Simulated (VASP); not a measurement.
# In4Te5 in VASP: a series of runs, part 3 of 3

VASP 6.6.1. Earlier steps stand in the parts before.

## (5) Single point, PBE

This run uses another cell than the first one, of 87.60 Å³/atom, 1.783 times its volume.

INCAR reads:

```
  PREC = Accurate
  ENCUT = 400
  EDIFF = 1E-7
  ISMEAR = 1
  SIGMA = 0.1
  LREAL = False
  LASPH = True
  NELM = 120
  ALGO = Normal
  ISIF = 2
  LWAVE = False
  LCHARG = False
  LDIPOL = True
  IDIPOL = 3
  DIPOL = 0.5 0.5 0.500
  GGA = PE
  NBANDS = 58
  LVHAR = True
  LVACPOTAV = True
```

KPOINTS reads:

```
regular mesh
0
Gamma
  8 5 1
```

POSCAR reads:

```
In4Te5
1.0
    4.4741830000      0.0000000000      0.0000000000
    0.0000000000      6.4487166250      0.0000000000
    0.0000000000      0.0000000000     27.3237846624
Te In
5 4
Direct
    0.5000000000      0.5234335000      0.3293833600
    0.0000000000      0.0234335000      0.4251607422
    0.5000000000      0.4731835000      0.5000000000
    0.0000000000      0.0234335000      0.5748392578
    0.5000000000      0.5234335000      0.6706166400
    0.0000000000      0.2400540000      0.3337316112
    0.5000000000      0.7400540000      0.4208124910
    0.5000000000      0.7400540000      0.5791875090
    0.0000000000      0.2400540000      0.6662683888
```

Potentials or basis: VASP PAW PBE potentials, release 64 (Te, In_d).

On the command line:

```
$ cat potpaw_PBE.64/Te/POTCAR potpaw_PBE.64/In_d/POTCAR > POTCAR
$ mpirun -np 1 vasp_std > vasp.out
```

OUTCAR:

```text
PREC = Accurate
   ENCUT = 400
   EDIFF = 1E-7
   ISMEAR = 1
   LREAL = False
   LASPH = True
   NELM = 120
   ISIF = 2
   GGA = PE

 Found     15 irreducible k-points:

 Following reciprocal coordinates:
            Coordinates               Weight
  0.000000  0.000000  0.000000      1.000000
  0.125000  0.000000  0.000000      2.000000
  0.250000  0.000000  0.000000      2.000000
  0.375000  0.000000  0.000000      2.000000
  0.500000  0.000000  0.000000      1.000000
  0.000000  0.200000  0.000000      2.000000
   k-points           NKPTS =     15   k-points in BZ     NKDIM =     15   number of bands    NBANDS=     58
   number of dos      NEDOS =    301   number of ions     NIONS =      9
   total plane-waves  NPLWV = 226800
   dimension x,y,z NGX =    30 NGY =   42 NGZ =  180
   dimension x,y,z NGXF=    60 NGYF=   84 NGZF=  360
   ions per type =               5   4
   NGX,Y,Z   is equivalent  to a cutoff of  11.15, 10.83, 10.95 a.u.
   NGXF,Y,Z  is equivalent  to a cutoff of  22.29, 21.65, 21.90 a.u.
 SYSTEM =  unknown system
   PREC   = accura    normal or accurate (medium, high low for compatibility)
   ISTART =      0    job   : 0-new  1-cont  2-samecut
   ICHARG =      2    charge: 1-file 2-atom 10-const
   ISPIN  =      1    spin polarized calculation?
   LNONCOLLINEAR =      F non collinear calculations
   LSORBIT =      F    spin-orbit coupling
   LASPH  =      T    aspherical Exc in radial PAW
   ENCUT  =  400.0 eV  29.40 Ry    5.42 a.u.   7.30 10.52 44.56*2*pi/ulx,y,z
   NELM   =    120;   NELMIN=  2; NELMDL= -5     # of ELM steps
   EDIFF  = 0.1E-06   stopping-criterion for ELM
   LREAL  =      F    real-space projection
   EDIFFG = 0.1E-05   stopping-criterion for IOM
   NSW    =      0    number of steps for IOM
   IBRION =     -1    ionic relax: 0-MD 1-quasi-New 2-CG
   NFREE  =      0    steps in history (QN), initial steepest desc. (CG)
   ISIF   =      2    stress and relaxation
   ISYM   =      2    0-nonsym 1-usesym 2-fastsym
   POTIM  = 0.5000    time-step for ionic-motion
   TEBEG  =    0.0;   TEEND  =   0.0 temperature during run
   PSTRESS=    0.0 pullay stress
   NELECT =      82.0000    total number of electrons
   NUPDOWN=      -1.0000    fix difference up-down
   EMIN   =  10.00;   EMAX   =-10.00  energy-range for DOS
   EFERMI =   0.00;   METHOD = LEGACY
   ISMEAR =     1;   SIGMA  =   0.10  broadening in eV -4-tet -1-fermi 0-gaus
   EFERMI_NEDOS =   21; number of points for ismear=-14 and -15
   IALGO  =     38    algorithm
   IMIX   =      4    mixing-type and parameters
     AMIX     =   0.40;   BMIX     =  1.00
     AMIX_MAG =   1.60;   BMIX_MAG =  1.00
  volume/ion in A,a.u.               =      87.60       591.13
  Fermi-wavevector in a.u.,A,eV,Ry     =   0.769904  1.454908  8.064892  0.592753
  Thomas-Fermi vector in A             =   1.870994
   LORBIT       =      0    0 simple, 1 ext, 2 COOP (PROOUT), +10 PAW based schemes
   GGA     = PE    functional components
   LHFCALC =     F    Hartree Fock is set to
   AEXX    =    0.0000 exact exchange contribution
   IVDW    =     0    specifies the selected vdW correction
   LEPSILON=     F    determine dielectric tensor
   LRPA    =     F    only Hartree local field effects (RPA)
 non-spin polarized calculation
 Methfessel and Paxton  Order N= 1 SIGMA  =   0.10
  energy-cutoff  :      400.00
  volume of cell :      788.37
 maximum number of plane-waves:     14361
 NGX is ok and might be reduce to    30
   NGX = 15   NGY = 21   NGZ = 89

 number of electron      82.0000013 magnetization

 dipolmoment           0.000000      0.000000     -0.000000 electrons x Angstroem

 Free energy of the ion-electron system (eV)
  ---------------------------------------------------
  ext. energy  EPLUGINS =         0.00000000
  ---------------------------------------------------
  free energy    TOTEN  =       -27.15884938 eV

  energy without entropy =      -27.16465994  energy(sigma->0) =      -27.16078624

 E-fermi :  -0.6067     XC(G=0):  -4.0742

 val. band max:       -0.6287743537   @ k =   0.1250   0.4000   0.0000
 cond. band min:      -0.5958069367   @ k =   0.0000   0.0000   0.0000
 fundamental gap:      0.0329674171
 Fermi energy:        -0.6066534772

 k-point     1 :       0.0000    0.0000    0.0000
  band No.  band energies     occupation
      1     -15.5045      2.00000
      2     -15.4824      2.00000
      3     -15.4766      2.00000
      4     -15.4374      2.00000
      5     -15.4351      2.00000
      6     -15.4340      2.00000
[... 45 lines left out ...]
     52       3.2021      0.00000
     53       3.3741      0.00000

 k-point     2 :       0.1250    0.0000    0.0000
  band No.  band energies     occupation
      1     -15.5030      2.00000
      2     -15.4827      2.00000
      3     -15.4775      2.00000
      4     -15.4462      2.00000
      5     -15.4403      2.00000
      6     -15.4274      2.00000
[... 45 lines left out ...]
     52       3.3993      0.00000
     53       3.4551      0.00000

 k-point     3 :       0.2500    0.0000    0.0000
  band No.  band energies     occupation
      1     -15.5004      2.00000
      2     -15.4858      2.00000
      3     -15.4840      2.00000
      4     -15.4554      2.00000
      5     -15.4492      2.00000
      6     -15.4185      2.00000
[... 45 lines left out ...]
     52       3.5245      0.00000
     53       3.8151      0.00000

 k-point     4 :       0.3750    0.0000    0.0000
  band No.  band energies     occupation
      1     -15.5014      2.00000
      2     -15.4956      2.00000
      3     -15.4910      2.00000
      4     -15.4587      2.00000
      5     -15.4523      2.00000
      6     -15.4104      2.00000
[... 45 lines left out ...]
     52       3.5071      0.00000
     53       3.9006      0.00000

 k-point     5 :       0.5000    0.0000    0.0000
  band No.  band energies     occupation
      1     -15.5041      2.00000
      2     -15.5010      2.00000
      3     -15.4922      2.00000
      4     -15.4593      2.00000
      5     -15.4522      2.00000
      6     -15.4070      2.00000
[... 45 lines left out ...]
     52       3.5208      0.00000
     53       3.7410      0.00000

 k-point     6 :       0.0000    0.2000    0.0000
  band No.  band energies     occupation
      1     -15.5053      2.00000
      2     -15.4811      2.00000
      3     -15.4752      2.00000
      4     -15.4380      2.00000
      5     -15.4351      2.00000
      6     -15.4340      2.00000
[... 45 lines left out ...]
     52       3.3200      0.00000
     53       3.5235      0.00000

 [... further k-points ...]

 [bands above 53 left out]

------------------------ aborting loop because EDIFF is reached ----------------------------------------

  FORCE on cell =-STRESS in cart. coord.  units (eV):
  Direction    XX          YY          ZZ          XY          YZ          ZX
  --------------------------------------------------------------------------------------
  -------------------------------------------------------------------------------------
  Total        1.5906706      1.6306976      0.0321127      0.0000000      0.0000000      0.0000000
  in kB        3.2326817      3.3140276      0.0652620      0.0000000      0.0000000      0.0000000
  external PRESSURE =       2.2039904 kB  Pullay stress =       0.0000000 kB

 VOLUME and BASIS-vectors are now :
 -----------------------------------------------------------------------------
  energy-cutoff  :      400.00
  volume of cell :      788.37
      direct lattice vectors                 reciprocal lattice vectors
     4.474183000  0.000000000  0.000000000     0.223504492  0.000000000  0.000000000
     0.000000000  6.448716625  0.000000000     0.000000000  0.155069614  0.000000000
     0.000000000  0.000000000 27.323784662     0.000000000  0.000000000  0.036598151

 POSITION                                       TOTAL-FORCE (eV/Angst)
 -----------------------------------------------------------------------------------
      2.23709      3.37547      9.00000        -0.000000      0.340600     -0.043684
      0.00000      0.15112     11.61700        -0.000000     -0.040634      0.547885
      2.23709      3.05143     13.66189        -0.000000     -0.168845      0.000000
      0.00000      0.15112     15.70678        -0.000000     -0.040634     -0.547885
      2.23709      3.37547     18.32378         0.000000      0.340600      0.043684
      0.00000      1.54804      9.11881        -0.000000     -0.230063     -0.238433
      2.23709      4.77240     11.49819        -0.000000      0.014519      0.047835
      2.23709      4.77240     15.82559        -0.000000      0.014519     -0.047835
      0.00000      1.54804     18.20497        -0.000000     -0.230063      0.238433
 -----------------------------------------------------------------------------------
    total drift:                                0.000000     -0.002112      0.000012

  FREE ENERGIE OF THE ION-ELECTRON SYSTEM (eV)
  ---------------------------------------------------
  free  energy   TOTEN  =       -27.1588493819 eV

  energy  without entropy=      -27.1646599443  energy(sigma->0) =      -27.16078624

 vacuum level on the upper side and lower side of the slab         3.722         3.722
```

It took 12 min on 1 thread of AMD EPYC 9R45 (Zen 5), shared host; peak memory 0.71 GiB.

These settings aren't checked as converged: the numbers below hold their error.

What came out:

```yaml
Free_energy: -27.1588 eV
Largest_force: 0.549 eV/Å
Band_gap_on_the_k_mesh: none (metal or under the smearing width)
Work_function_of_the_upper_face: 4.33 eV
Work_function_of_the_lower_face: 4.33 eV
```

## (6) Single point, PBE

This run uses another cell than the first one, of 68.36 Å³/atom, 1.392 times its volume.

Changes to INCAR since step 5:

```diff
@@ -4,3 +4,3 @@
   ISMEAR = 1
-  SIGMA = 0.1
+  SIGMA = 0.02
   LREAL = False
```

KPOINTS reads:

```
regular mesh
0
Gamma
  9 7 1
```

POSCAR reads:

```
In4Te5
1.0
    4.4741830000      0.0000000000      0.0000000000
    0.0000000000      6.4487166250      0.0000000000
    0.0000000000      0.0000000000     21.3237846624
Te In
5 4
Direct
    0.5000000000      0.5234335000      0.2813759422
    0.0000000000      0.0234335000      0.4041027756
    0.5000000000      0.4731835000      0.5000000000
    0.0000000000      0.0234335000      0.5958972244
    0.5000000000      0.5234335000      0.7186240578
    0.0000000000      0.2400540000      0.2869476867
    0.5000000000      0.7400540000      0.3985310310
    0.5000000000      0.7400540000      0.6014689690
    0.0000000000      0.2400540000      0.7130523133
```

Potentials or basis: VASP PAW PBE potentials, release 64 (Te, In_d).

On the command line:

```
$ cat potpaw_PBE.64/Te/POTCAR potpaw_PBE.64/In_d/POTCAR > POTCAR
$ mpirun -np 1 vasp_std > vasp.out
```

Run time: 11 min. Hardware: 1 thread of AMD EPYC 9R45 (Zen 5), shared host; peak memory 0.63 GiB.

These settings aren't checked as converged: the numbers below hold their error.

What came out:

| Property | Result |
| --- | --- |
| Free energy | -27.1593 eV |
| Largest force | 0.547 eV/Å |
| Band gap on the k mesh | none (metal or under the smearing width) |
| Work function of the upper face | 4.34 eV |
| Work function of the lower face | 4.34 eV |
